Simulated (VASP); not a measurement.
# TaCuN2 (R-3m) in VASP: notebook, part 2 of 2

VASP 6.6.1. The steps go on from the part before.

**3. Single point, r2SCAN**

POSCAR

```
TaCuN2
1.0
    1.5695965672      0.9062070006      5.7959127722
   -1.5695965672      0.9062070006      5.7959127722
    0.0000000000     -1.8124140012      5.7959127722
Ta Cu N
1 1 2
Direct
    0.5000000000      0.5000000000      0.5000000000
    0.0000000000      0.0000000000      0.0000000000
    0.1061142968      0.1061142968      0.1061142968
    0.8938857032      0.8938857032      0.8938857032
```

INCAR.step1

```
SYSTEM = TaCuN2
PREC = Accurate
ENCUT = 520
ISMEAR = 0
SIGMA = 0.02
LREAL = .False.
LASPH = .True.
NELM = 100
NBANDS = 24
GGA = PE
ALGO = Normal
EDIFF = 1E-4
LWAVE = .True.
LCHARG = .False.
```

INCAR.step2

```
SYSTEM = TaCuN2
PREC = Accurate
ENCUT = 520
EDIFF = 1E-6
ISMEAR = 0
SIGMA = 0.02
LREAL = .False.
LASPH = .True.
NELM = 100
ALGO = Normal
ISIF = 2
LWAVE = .False.
LCHARG = .False.
METAGGA = R2SCAN
LMIXTAU = .True.
NBANDS = 24
ISTART = 1
```

KPOINTS

```
regular mesh
0
Gamma
  12 12 12
  0 0 0
```

Potentials or basis: VASP PAW PBE potentials, release 64 (Ta_pv, Cu, N).

Command:

```console
> cat potpaw_PBE.64/Ta_pv/POTCAR potpaw_PBE.64/Cu/POTCAR potpaw_PBE.64/N/POTCAR > POTCAR
> cp INCAR.step1 INCAR
> mpirun -np 1 vasp_std > vasp.out
> cp INCAR.step2 INCAR
> mpirun -np 1 vasp_std > vasp.out
```

OUTCAR:

```text
SYSTEM = TaCuN2
   PREC = Accurate
   ENCUT = 520
   EDIFF = 1E-6
   ISMEAR = 0
   LREAL = .False.
   LASPH = .True.
   NELM = 100
   ISIF = 2
   METAGGA = R2SCAN
   ISTART = 1

 ion  position               nearest neighbor table
   1  0.500  0.500  0.500-   3 2.10   3 2.10   4 2.10   4 2.10   3 2.10   4 2.10
   2  0.000  0.000  0.000-   3 1.85   4 1.85
   3  0.106  0.106  0.106-   2 1.85   1 2.10   1 2.10   1 2.10
   4  0.894  0.894  0.894-   2 1.85   1 2.10   1 2.10   1 2.10

  LATTYP: Found a trigonal (rhomboedric) cell.
 ALAT       =     6.0726805757
 COS(alpha) =     0.8663880813

  Lattice vectors:

 A1 = (   1.5695965672,   0.9062070006,   5.7959127722)
 A2 = (  -1.5695965672,   0.9062070006,   5.7959127722)
 A3 = (   0.0000000000,  -1.8124140012,   5.7959127722)

Analysis of symmetry for initial positions (statically):
=====================================================================
 Subroutine PRICEL returns:
 Original cell was already a primitive cell.

[... 170 lines left out ...]
  free energy    TOTEN  =       -80.53819255 eV

  energy without entropy =      -80.53819255  energy(sigma->0) =      -80.53819255

 E-fermi :   5.1380     XC(G=0): -12.2781

 val. band max:        5.0055141176   @ k =   0.5000   0.5000   0.5000
 cond. band min:       5.7544377707   @ k =   0.5000   0.0000  -0.0000
 fundamental gap:      0.7489236531
 Fermi energy:         5.1379791767

 k-point     1 :       0.0000    0.0000    0.0000
  band No.  band energies     occupation
      1     -31.7546      2.00000
      2     -31.4171      2.00000
      3     -31.4171      2.00000
      4     -12.2254      2.00000
      5      -9.4629      2.00000
      6      -2.8116      2.00000
[... 637 lines left out ...]
     23      13.9543      0.00000
     24      14.9443      0.00000

 [... further k-points ...]

------------------------ aborting loop because EDIFF is reached ----------------------------------------

  FORCE on cell =-STRESS in cart. coord.  units (eV):
  Direction    XX          YY          ZZ          XY          YZ          ZX
  --------------------------------------------------------------------------------------
  -------------------------------------------------------------------------------------
  Total        0.2838479      0.2838479      0.5135405      0.0000000     -0.0000000      0.0000000
  in kB        9.1940694      9.1940694     16.6340010      0.0000000     -0.0000000      0.0000000
  external PRESSURE =      11.6740466 kB  Pullay stress =       0.0000000 kB

 VOLUME and BASIS-vectors are now :
 -----------------------------------------------------------------------------
  energy-cutoff  :      520.00
  volume of cell :       49.46
      direct lattice vectors                 reciprocal lattice vectors
     1.569596567  0.906207001  5.795912772     0.318553194  0.183916772  0.057511793
    -1.569596567  0.906207001  5.795912772    -0.318553194  0.183916772  0.057511793
     0.000000000 -1.812414001  5.795912772     0.000000000 -0.367833545  0.057511793

 POSITION                                       TOTAL-FORCE (eV/Angst)
 -----------------------------------------------------------------------------------
      0.00000      0.00000      8.69387         0.000000     -0.000000      0.000000
      0.00000      0.00000      0.00000        -0.000000     -0.000000      0.000000
      0.00000      0.00000      1.84509        -0.000000      0.000000     -0.013752
      0.00000      0.00000     15.54265        -0.000000      0.000000      0.013752
 -----------------------------------------------------------------------------------
    total drift:                               -0.000000     -0.000000      0.000000

  FREE ENERGIE OF THE ION-ELECTRON SYSTEM (eV)
  ---------------------------------------------------
  free  energy   TOTEN  =       -80.5381925541 eV

  energy  without entropy=      -80.5381925541  energy(sigma->0) =      -80.53819255
```

OSZICAR.step1:

```text
N       E                     dE             d eps       ncg     rms          rms(c)
DAV:   1     0.272369626855E+03    0.27237E+03   -0.16211E+04  9288   0.167E+03
DAV:   2    -0.178830544481E+02   -0.29025E+03   -0.26726E+03 10024   0.407E+02
DAV:   3    -0.420108932166E+02   -0.24128E+02   -0.23028E+02 11904   0.115E+02
DAV:   4    -0.428268242149E+02   -0.81593E+00   -0.81285E+00 10352   0.221E+01
DAV:   5    -0.428558177766E+02   -0.28994E-01   -0.28985E-01 12296   0.420E+00    0.319E+01
DAV:   6    -0.385228720298E+02    0.43329E+01   -0.55268E+01 13232   0.141E+02    0.157E+01
DAV:   7    -0.343482139835E+02    0.41747E+01   -0.18169E+01 11248   0.109E+02    0.856E+00
DAV:   8    -0.343995579164E+02   -0.51344E-01   -0.17810E+00 10760   0.901E+00    0.412E+00
DAV:   9    -0.343851751182E+02    0.14383E-01   -0.75230E-02 13112   0.288E+00    0.659E-01
DAV:  10    -0.343774793941E+02    0.76957E-02   -0.22046E-02 13208   0.519E+00    0.274E-01
DAV:  11    -0.343783750515E+02   -0.89566E-03   -0.87025E-03 12312   0.275E+00    0.254E-01
DAV:  12    -0.343776924634E+02    0.68259E-03   -0.59761E-03 12392   0.269E+00    0.127E-01
DAV:  13    -0.343774067724E+02    0.28569E-03   -0.97244E-04 10192   0.110E+00    0.114E-02
DAV:  14    -0.343774181439E+02   -0.11371E-04   -0.13008E-04  6216   0.779E-02
   1 F= -.34377418E+02 E0= -.34377418E+02  d E =-.767768E-49
```

It took 30 min on 1 thread of Intel Xeon 6975P-C (Granite Rapids), shared host; peak memory 0.53 GiB.

Results:

```yaml
Free_energy: -80.5382 eV
Pressure: 1.2 GPa
Largest_force: 0.014 eV/Å
Band_gap_on_the_k_mesh: 0.75 eV (least direct gap 1.01 eV)
```

Forces on the atoms (eV/Å):
```
Ta   0.000  0.000  0.000
Cu   0.000  0.000  0.000
N    0.000  0.000 -0.014
N    0.000  0.000  0.014
```

Caveat: the PAW data sets were made with another functional, which shifts forces and pressure a little; spin-orbit coupling is left out, which moves the levels of the heavy elements.
